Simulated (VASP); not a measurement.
# Ba2NF (R-3m) in VASP: notebook, part 2 of 3

VASP 6.6.1.

**5. Single point, r2SCAN**

This run uses another cell than the first one, of 22.13 Å³/atom.

The input, POSCAR:

```
Ba2NF
1.0
    1.9776106402      1.1417740355      6.5349502929
   -1.9776106402      1.1417740355      6.5349502929
    0.0000000000     -2.2835480709      6.5349502929
Ba N F
2 1 1
Direct
    0.7569659136      0.7569659136      0.7569659136
    0.2430340864      0.2430340864      0.2430340864
    0.5000000000      0.5000000000      0.5000000000
    0.0000000000      0.0000000000      0.0000000000
```

The input, INCAR.step1:

```
PREC     = Accurate       # precision mode
ENCUT    = 520            # plane-wave cutoff, eV
ISMEAR   = 0              # smearing method
SIGMA    = 0.01           # smearing width, eV
LREAL    = F              # projectors in reciprocal space
LASPH    = T              # aspherical terms in the spheres
NELM     = 60             # most SCF steps
NBANDS   = 24             # bands
GGA      = PE             # functional
ALGO     = Normal         # electronic algorithm
EDIFF    = 1E-4           # SCF threshold, eV
LWAVE    = T              # write WAVECAR
LCHARG   = F              # write CHGCAR
```

The input, INCAR.step2:

```
PREC     = Accurate       # precision mode
ENCUT    = 520            # plane-wave cutoff, eV
EDIFF    = 1E-6           # SCF threshold, eV
ISMEAR   = 0              # smearing method
SIGMA    = 0.01           # smearing width, eV
LREAL    = F              # projectors in reciprocal space
LASPH    = T              # aspherical terms in the spheres
NELM     = 60             # most SCF steps
ALGO     = Normal         # electronic algorithm
ISIF     = 2              # what is computed and relaxed
LWAVE    = F              # write WAVECAR
LCHARG   = F              # write CHGCAR
METAGGA  = R2SCAN         # meta-GGA
LMIXTAU  = T            
NBANDS   = 24             # bands
ISTART   = 1
```

The input, KPOINTS:

```
regular mesh
0
Gamma
  6 6 6
```

Potentials or basis: VASP PAW PBE potentials, release 64 (Ba_sv, N, F).

Run with:

```bash
$ cat potpaw_PBE.64/Ba_sv/POTCAR potpaw_PBE.64/N/POTCAR potpaw_PBE.64/F/POTCAR > POTCAR
$ cp INCAR.step1 INCAR
$ mpirun -np 1 vasp_std > vasp.out
$ cp INCAR.step2 INCAR
$ mpirun -np 1 vasp_std > vasp.out
```

OUTCAR:

```text
PREC = Accurate
   ENCUT = 520
   EDIFF = 1E-6
   ISMEAR = 0
   LREAL = F
   LASPH = T
   NELM = 60
   ISIF = 2
   METAGGA = R2SCAN
   ISTART = 1

 ion  position               nearest neighbor table
   1  0.757  0.757  0.757-   3 2.73   3 2.73   3 2.73   4 2.89   4 2.89   4 2.89   2 3.77   2 3.77
                             2 3.77   2 4.21   2 4.21   2 4.21
   2  0.243  0.243  0.243-   3 2.73   3 2.73   3 2.73   4 2.89   4 2.89   4 2.89   1 3.77   1 3.77
                             1 3.77   1 4.21   1 4.21   1 4.21
   3  0.500  0.500  0.500-   2 2.73   1 2.73   2 2.73   2 2.73   1 2.73   1 2.73
   4  0.000  0.000  0.000-   1 2.89   2 2.89   1 2.89   1 2.89   2 2.89   2 2.89

  LATTYP: Found a trigonal (rhomboedric) cell.
 ALAT       =     6.9224393911
 COS(alpha) =     0.8367725290

  Lattice vectors:

 A1 = (   1.9776106402,   1.1417740355,   6.5349502929)
 A2 = (  -1.9776106402,   1.1417740355,   6.5349502929)
 A3 = (   0.0000000000,  -2.2835480709,   6.5349502929)

Analysis of symmetry for initial positions (statically):
=====================================================================
 Subroutine PRICEL returns:
 Original cell was already a primitive cell.

 Routine SETGRP: Setting up the symmetry group for a
 trigonal (rhombohedral) supercell.

 Subroutine GETGRP returns: Found 12 space group operations
 (whereof 12 operations were pure point group operations)
 out of a pool of 12 trial point group operations.

The static configuration has the point symmetry D_3d.

Analysis of symmetry for dynamics (positions and initial velocities):
=====================================================================
 Subroutine PRICEL returns:
 Original cell was already a primitive cell.

 Routine SETGRP: Setting up the symmetry group for a
 trigonal (rhombohedral) supercell.

 Subroutine GETGRP returns: Found 12 space group operations
 (whereof 12 operations were pure point group operations)
 out of a pool of 12 trial point group operations.

The dynamic configuration has the point symmetry D_3d.

 Subroutine INISYM returns: Found 12 space group operations
 (whereof 12 operations are pure point group operations),
 and found     1 'primitive' translations

----------------------------------------------------------------------------------------

                                     Primitive cell

  volume of cell :      88.5349

  direct lattice vectors                    reciprocal lattice vectors
     1.977610640  1.141774035  6.534950293     0.252830355  0.145971673  0.051007784
    -1.977610640  1.141774035  6.534950293    -0.252830355  0.145971673  0.051007784
     0.000000000 -2.283548071  6.534950293     0.000000000 -0.291943347  0.051007784

  length of vectors
     6.922439391  6.922439391  6.922439391     0.296365841  0.296365841  0.296365841

  position of ions in fractional coordinates (direct lattice)
     0.756965914  0.756965914  0.756965914
     0.243034086  0.243034086  0.243034086
     0.500000000  0.500000000  0.500000000
     0.000000000  0.000000000  0.000000000

  ion indices of the primitive-cell ions
   primitive index   ion index
                 1           1
                 2           2
                 3           3
                 4           4

[... 26 lines left out ...]
 Following reciprocal coordinates:
            Coordinates               Weight
  0.000000  0.000000  0.000000      1.000000
  0.166667  0.000000  0.000000      6.000000
  0.333333 -0.000000  0.000000      6.000000
  0.500000  0.000000  0.000000      3.000000
  0.166667  0.166667  0.000000      6.000000
  0.333333  0.166667  0.000000     12.000000
[... 16 lines left out ...]
  0.500000  0.500000  0.166667      6.000000
 -0.333333  0.500000  0.166667     12.000000
 [... further k-points ...]
   k-points           NKPTS =     32   k-points in BZ     NKDIM =     32   number of bands    NBANDS=     24
   number of dos      NEDOS =    301   number of ions     NIONS =      4
   total plane-waves  NPLWV = 157464
   dimension x,y,z NGX =    54 NGY =   54 NGZ =   54
   dimension x,y,z NGXF=   108 NGYF=  108 NGZF=  108
   ions per type =               2   1   1
   NGX,Y,Z   is equivalent  to a cutoff of  12.97, 12.97, 12.97 a.u.
   NGXF,Y,Z  is equivalent  to a cutoff of  25.94, 25.94, 25.94 a.u.
 SYSTEM =  unknown system
   PREC   = accura    normal or accurate (medium, high low for compatibility)
   ISTART =      1    job   : 0-new  1-cont  2-samecut
   ICHARG =      0    charge: 1-file 2-atom 10-const
   ISPIN  =      1    spin polarized calculation?
   LNONCOLLINEAR =      F non collinear calculations
   LSORBIT =      F    spin-orbit coupling
   LASPH  =      T    aspherical Exc in radial PAW
   ENCUT  =  520.0 eV  38.22 Ry    6.18 a.u.  12.87 12.87 12.87*2*pi/ulx,y,z
   NELM   =     60;   NELMIN=  2; NELMDL=  0     # of ELM steps
   EDIFF  = 0.1E-05   stopping-criterion for ELM
   LREAL  =      F    real-space projection
   EDIFFG = 0.1E-04   stopping-criterion for IOM
   NSW    =      0    number of steps for IOM
   IBRION =     -1    ionic relax: 0-MD 1-quasi-New 2-CG
   NFREE  =      0    steps in history (QN), initial steepest desc. (CG)
   ISIF   =      2    stress and relaxation
   ISYM   =      2    0-nonsym 1-usesym 2-fastsym
   POTIM  = 0.5000    time-step for ionic-motion
   TEBEG  =    0.0;   TEEND  =   0.0 temperature during run
   PSTRESS=    0.0 pullay stress
   NELECT =      32.0000    total number of electrons
   NUPDOWN=      -1.0000    fix difference up-down
   EMIN   =  10.00;   EMAX   =-10.00  energy-range for DOS
   EFERMI =   0.00;   METHOD = LEGACY
   ISMEAR =     0;   SIGMA  =   0.01  broadening in eV -4-tet -1-fermi 0-gaus
   EFERMI_NEDOS =   21; number of points for ismear=-14 and -15
   IALGO  =     38    algorithm
   IMIX   =      4    mixing-type and parameters
     AMIX     =   0.40;   BMIX     =  1.00
     AMIX_MAG =   1.60;   BMIX_MAG =  1.00
  volume/ion in A,a.u.               =      22.13       149.37
  Fermi-wavevector in a.u.,A,eV,Ry     =   1.166147  2.203698 18.502549  1.359899
  Thomas-Fermi vector in A             =   2.302664
   LORBIT       =      0    0 simple, 1 ext, 2 COOP (PROOUT), +10 PAW based schemes
   METAGGA = R2SCAN    functional components
   LHFCALC =     F    Hartree Fock is set to
   AEXX    =    0.0000 exact exchange contribution
   IVDW    =     0    specifies the selected vdW correction
   LEPSILON=     F    determine dielectric tensor
   LRPA    =     F    only Hartree local field effects (RPA)
 non-spin polarized calculation
 Gauss-broadening in eV      SIGMA  =   0.01
  energy-cutoff  :      520.00
  volume of cell :       88.53
 maximum number of plane-waves:      2425
 NGX is ok and might be reduce to    54
   NGX = 25   NGY = 25   NGZ = 25

 number of electron      31.9999995 magnetization

 Free energy of the ion-electron system (eV)
  ---------------------------------------------------
  ext. energy  EPLUGINS =         0.00000000
  ---------------------------------------------------
  free energy    TOTEN  =       -72.74530228 eV

  energy without entropy =      -72.74530228  energy(sigma->0) =      -72.74530228

 E-fermi :   2.8646     XC(G=0):  -9.9634

 val. band max:        2.7883514842   @ k =   0.5000   0.5000   0.0000
 cond. band min:       3.8913681006   @ k =   0.5000   0.5000   0.0000
 fundamental gap:      1.1030166165
 Fermi energy:         2.8645860417

 k-point     1 :       0.0000    0.0000    0.0000
  band No.  band energies     occupation
      1     -25.0835      2.00000
      2     -24.7824      2.00000
      3     -22.3870      2.00000
      4     -11.2654      2.00000
      5      -9.2978      2.00000
      6      -9.2978      2.00000
[... 637 lines left out ...]
     23      10.2804      0.00000
     24      10.6119      0.00000

 [... further k-points ...]

------------------------ aborting loop because EDIFF is reached ----------------------------------------

  FORCE on cell =-STRESS in cart. coord.  units (eV):
  Direction    XX          YY          ZZ          XY          YZ          ZX
  --------------------------------------------------------------------------------------
  -------------------------------------------------------------------------------------
  Total        1.8878601      1.8878601      1.9296321      0.0000000      0.0000000      0.0000000
  in kB       34.1637791     34.1637791     34.9197090      0.0000000      0.0000000      0.0000000
  external PRESSURE =      34.4157558 kB  Pullay stress =       0.0000000 kB

 VOLUME and BASIS-vectors are now :
 -----------------------------------------------------------------------------
  energy-cutoff  :      520.00
  volume of cell :       88.53
      direct lattice vectors                 reciprocal lattice vectors
     1.977610640  1.141774035  6.534950293     0.252830355  0.145971673  0.051007784
    -1.977610640  1.141774035  6.534950293    -0.252830355  0.145971673  0.051007784
     0.000000000 -2.283548071  6.534950293     0.000000000 -0.291943347  0.051007784

 POSITION                                       TOTAL-FORCE (eV/Angst)
 -----------------------------------------------------------------------------------
      0.00000      0.00000     14.84020         0.000000     -0.000000     -0.158627
      0.00000      0.00000      4.76465         0.000000      0.000000      0.158627
      0.00000      0.00000      9.80243         0.000000      0.000000      0.000000
      0.00000      0.00000      0.00000         0.000000      0.000000      0.000000
 -----------------------------------------------------------------------------------
    total drift:                               -0.000000     -0.000000      0.000000

  FREE ENERGIE OF THE ION-ELECTRON SYSTEM (eV)
  ---------------------------------------------------
  free  energy   TOTEN  =       -72.7453022751 eV

  energy  without entropy=      -72.7453022751  energy(sigma->0) =      -72.74530228
```

Run time: 11 min. Hardware: 1 thread of AMD EPYC 9R45 (Zen 5), shared host; peak memory 0.43 GiB.

Results:

* Free energy: -72.7453 eV
* Pressure: 3.4 GPa
* Largest force: 0.159 eV/Å
* Band gap on the k mesh: 1.10 eV

Forces in eV/Å, atoms in the order of the input:
```
Ba   0.000  0.000 -0.159
Ba   0.000  0.000  0.159
N    0.000  0.000  0.000
F    0.000  0.000  0.000
```

Caveat: the cell stands under pressure; the PAW data sets were made with another functional, which shifts forces and pressure a little; spin-orbit coupling is left out, which moves the levels of the heavy elements.

**6. Single point, r2SCAN**

This run uses another cell than the first one, of 22.93 Å³/atom.

The input, POSCAR:

```
Ba2NF
1.0
    1.9973509311      1.1531710978      6.6374850505
   -1.9973509311      1.1531710978      6.6374850505
    0.0000000000     -2.3063421955      6.6374850505
Ba N F
2 1 1
Direct
    0.7578010081      0.7578010081      0.7578010081
    0.2421989919      0.2421989919      0.2421989919
    0.5000000000      0.5000000000      0.5000000000
    0.0000000000      0.0000000000      0.0000000000
```

The input, INCAR.step1:

```
SYSTEM = Ba2NF
PREC = Accurate
ENCUT = 520
ISMEAR = 0
SIGMA = 0.01
LREAL = .FALSE.
LASPH = .TRUE.
NELM = 80
NBANDS = 24
GGA = PE
ALGO = Normal
EDIFF = 1E-4
LWAVE = .TRUE.
LCHARG = .FALSE.
```

The input, INCAR.step2:

```
SYSTEM = Ba2NF
PREC = Accurate
ENCUT = 520
EDIFF = 1E-6
ISMEAR = 0
SIGMA = 0.01
LREAL = .FALSE.
LASPH = .TRUE.
NELM = 80
ALGO = Normal
ISIF = 2
LWAVE = .FALSE.
LCHARG = .FALSE.
METAGGA = R2SCAN
LMIXTAU = .TRUE.
NBANDS = 24
ISTART = 1
```

The input, KPOINTS:

```
Automatic mesh
0
G
  6 6 6
  0 0 0
```

Potentials or basis: VASP PAW PBE potentials, release 64 (Ba_sv, N, F).

Run with:

```bash
$ cat potpaw_PBE.64/Ba_sv/POTCAR potpaw_PBE.64/N/POTCAR potpaw_PBE.64/F/POTCAR > POTCAR
$ cp INCAR.step1 INCAR
$ mpirun -np 1 vasp_std > vasp.out
$ cp INCAR.step2 INCAR
$ mpirun -np 1 vasp_std > vasp.out
```

OUTCAR:

```text
SYSTEM = Ba2NF
   PREC = Accurate
   ENCUT = 520
   EDIFF = 1E-6
   ISMEAR = 0
   LREAL = .FALSE.
   LASPH = .TRUE.
   NELM = 80
   ISIF = 2
   METAGGA = R2SCAN
   ISTART = 1

 ion  position               nearest neighbor table
   1  0.758  0.758  0.758-   3 2.75   3 2.75   3 2.75   4 2.93   4 2.93   4 2.93   2 3.79   2 3.79
                             2 3.79   2 4.30   2 4.30   2 4.30
   2  0.242  0.242  0.242-   3 2.75   3 2.75   3 2.75   4 2.93   4 2.93   4 2.93   1 3.79   1 3.79
                             1 3.79   1 4.30   1 4.30   1 4.30
   3  0.500  0.500  0.500-   2 2.75   2 2.75   1 2.75   1 2.75   2 2.75   1 2.75
   4  0.000  0.000  0.000-   1 2.93   1 2.93   2 2.93   2 2.93   1 2.93   2 2.93

  LATTYP: Found a trigonal (rhomboedric) cell.
 ALAT       =     7.0267646978
 COS(alpha) =     0.8384049970

  Lattice vectors:

 A1 = (   1.9973509311,   1.1531710978,   6.6374850505)
 A2 = (  -1.9973509311,   1.1531710978,   6.6374850505)
 A3 = (   0.0000000000,  -2.3063421955,   6.6374850505)

Analysis of symmetry for initial positions (statically):
[... 177 lines left out ...]

 E-fermi :   2.7131     XC(G=0):  -9.7827

 val. band max:        2.5850077014   @ k =   0.5000   0.5000   0.0000
 cond. band min:       3.7752821897   @ k =   0.5000   0.5000   0.0000
 fundamental gap:      1.1902744883
 Fermi energy:         2.7130976289

 k-point     1 :       0.0000    0.0000    0.0000
  band No.  band energies     occupation
      1     -25.2978      2.00000
      2     -25.0444      2.00000
      3     -22.4439      2.00000
      4     -11.3982      2.00000
      5      -9.5754      2.00000
      6      -9.5754      2.00000
[... 637 lines left out ...]
     23       9.8790      0.00000
     24      10.2208      0.00000

 [... further k-points ...]

------------------------ aborting loop because EDIFF is reached ----------------------------------------

  FORCE on cell =-STRESS in cart. coord.  units (eV):
  Direction    XX          YY          ZZ          XY          YZ          ZX
  --------------------------------------------------------------------------------------
  -------------------------------------------------------------------------------------
  Total        0.7110055      0.7110055      0.7527861      0.0000000      0.0000000      0.0000000
  in kB       12.4188284     12.4188284     13.1485922      0.0000000      0.0000000      0.0000000
  external PRESSURE =      12.6620830 kB  Pullay stress =       0.0000000 kB

 VOLUME and BASIS-vectors are now :
 -----------------------------------------------------------------------------
  energy-cutoff  :      520.00
  volume of cell :       91.73
      direct lattice vectors                 reciprocal lattice vectors
     1.997350931  1.153171098  6.637485050     0.250331573  0.144529001  0.050219824
    -1.997350931  1.153171098  6.637485050    -0.250331573  0.144529001  0.050219824
     0.000000000 -2.306342196  6.637485050     0.000000000 -0.289058002  0.050219824

 POSITION                                       TOTAL-FORCE (eV/Angst)
 -----------------------------------------------------------------------------------
      0.00000      0.00000     15.08968         0.000000     -0.000000     -0.150231
      0.00000      0.00000      4.82278         0.000000      0.000000      0.150231
      0.00000      0.00000      9.95623        -0.000000     -0.000000     -0.000000
      0.00000      0.00000      0.00000         0.000000     -0.000000      0.000000
 -----------------------------------------------------------------------------------
    total drift:                               -0.000000     -0.000000      0.000000

  FREE ENERGIE OF THE ION-ELECTRON SYSTEM (eV)
  ---------------------------------------------------
  free  energy   TOTEN  =       -72.7888085319 eV

  energy  without entropy=      -72.7888085319  energy(sigma->0) =      -72.78880853
```

Wall time 12 min (1 thread of AMD EPYC 9R45 (Zen 5), shared host); peak memory 0.43 GiB.

Results:

```yaml
Free_energy: -72.7888 eV
Pressure: 1.3 GPa
Largest_force: 0.150 eV/Å
Band_gap_on_the_k_mesh: 1.19 eV
```

Forces in eV/Å, atoms in the order of the input:
```
Ba   0.000  0.000 -0.150
Ba   0.000  0.000  0.150
N    0.000  0.000  0.000
F    0.000  0.000  0.000
```

Levels at points of the mesh, in eV from the valence-band top:
| k point | band 14 | band 15 | band 16 | band 17 | band 18 | band 19 |
| --- | --- | --- | --- | --- | --- | --- |
| (0.00, 0.00, 0.00) | -1.10 | -0.42 | -0.42 | 2.20 | 3.73 | 3.86 |
| (0.50, 0.00, 0.00) | -0.73 | -0.19 | -0.05 | 2.21 | 3.32 | 4.46 |
| (0.50, 0.50, 0.00) | -0.72 | -0.16 | 0.00 | 1.19 | 4.07 | 4.56 |
| (0.50, 0.50, 0.50) | -1.25 | -0.50 | -0.50 | 3.15 | 3.20 | 4.46 |

Caveat: the PAW data sets were made with another functional, which shifts forces and pressure a little; spin-orbit coupling is left out, which moves the levels of the heavy elements.

(Part 2 of 3 ends here.)
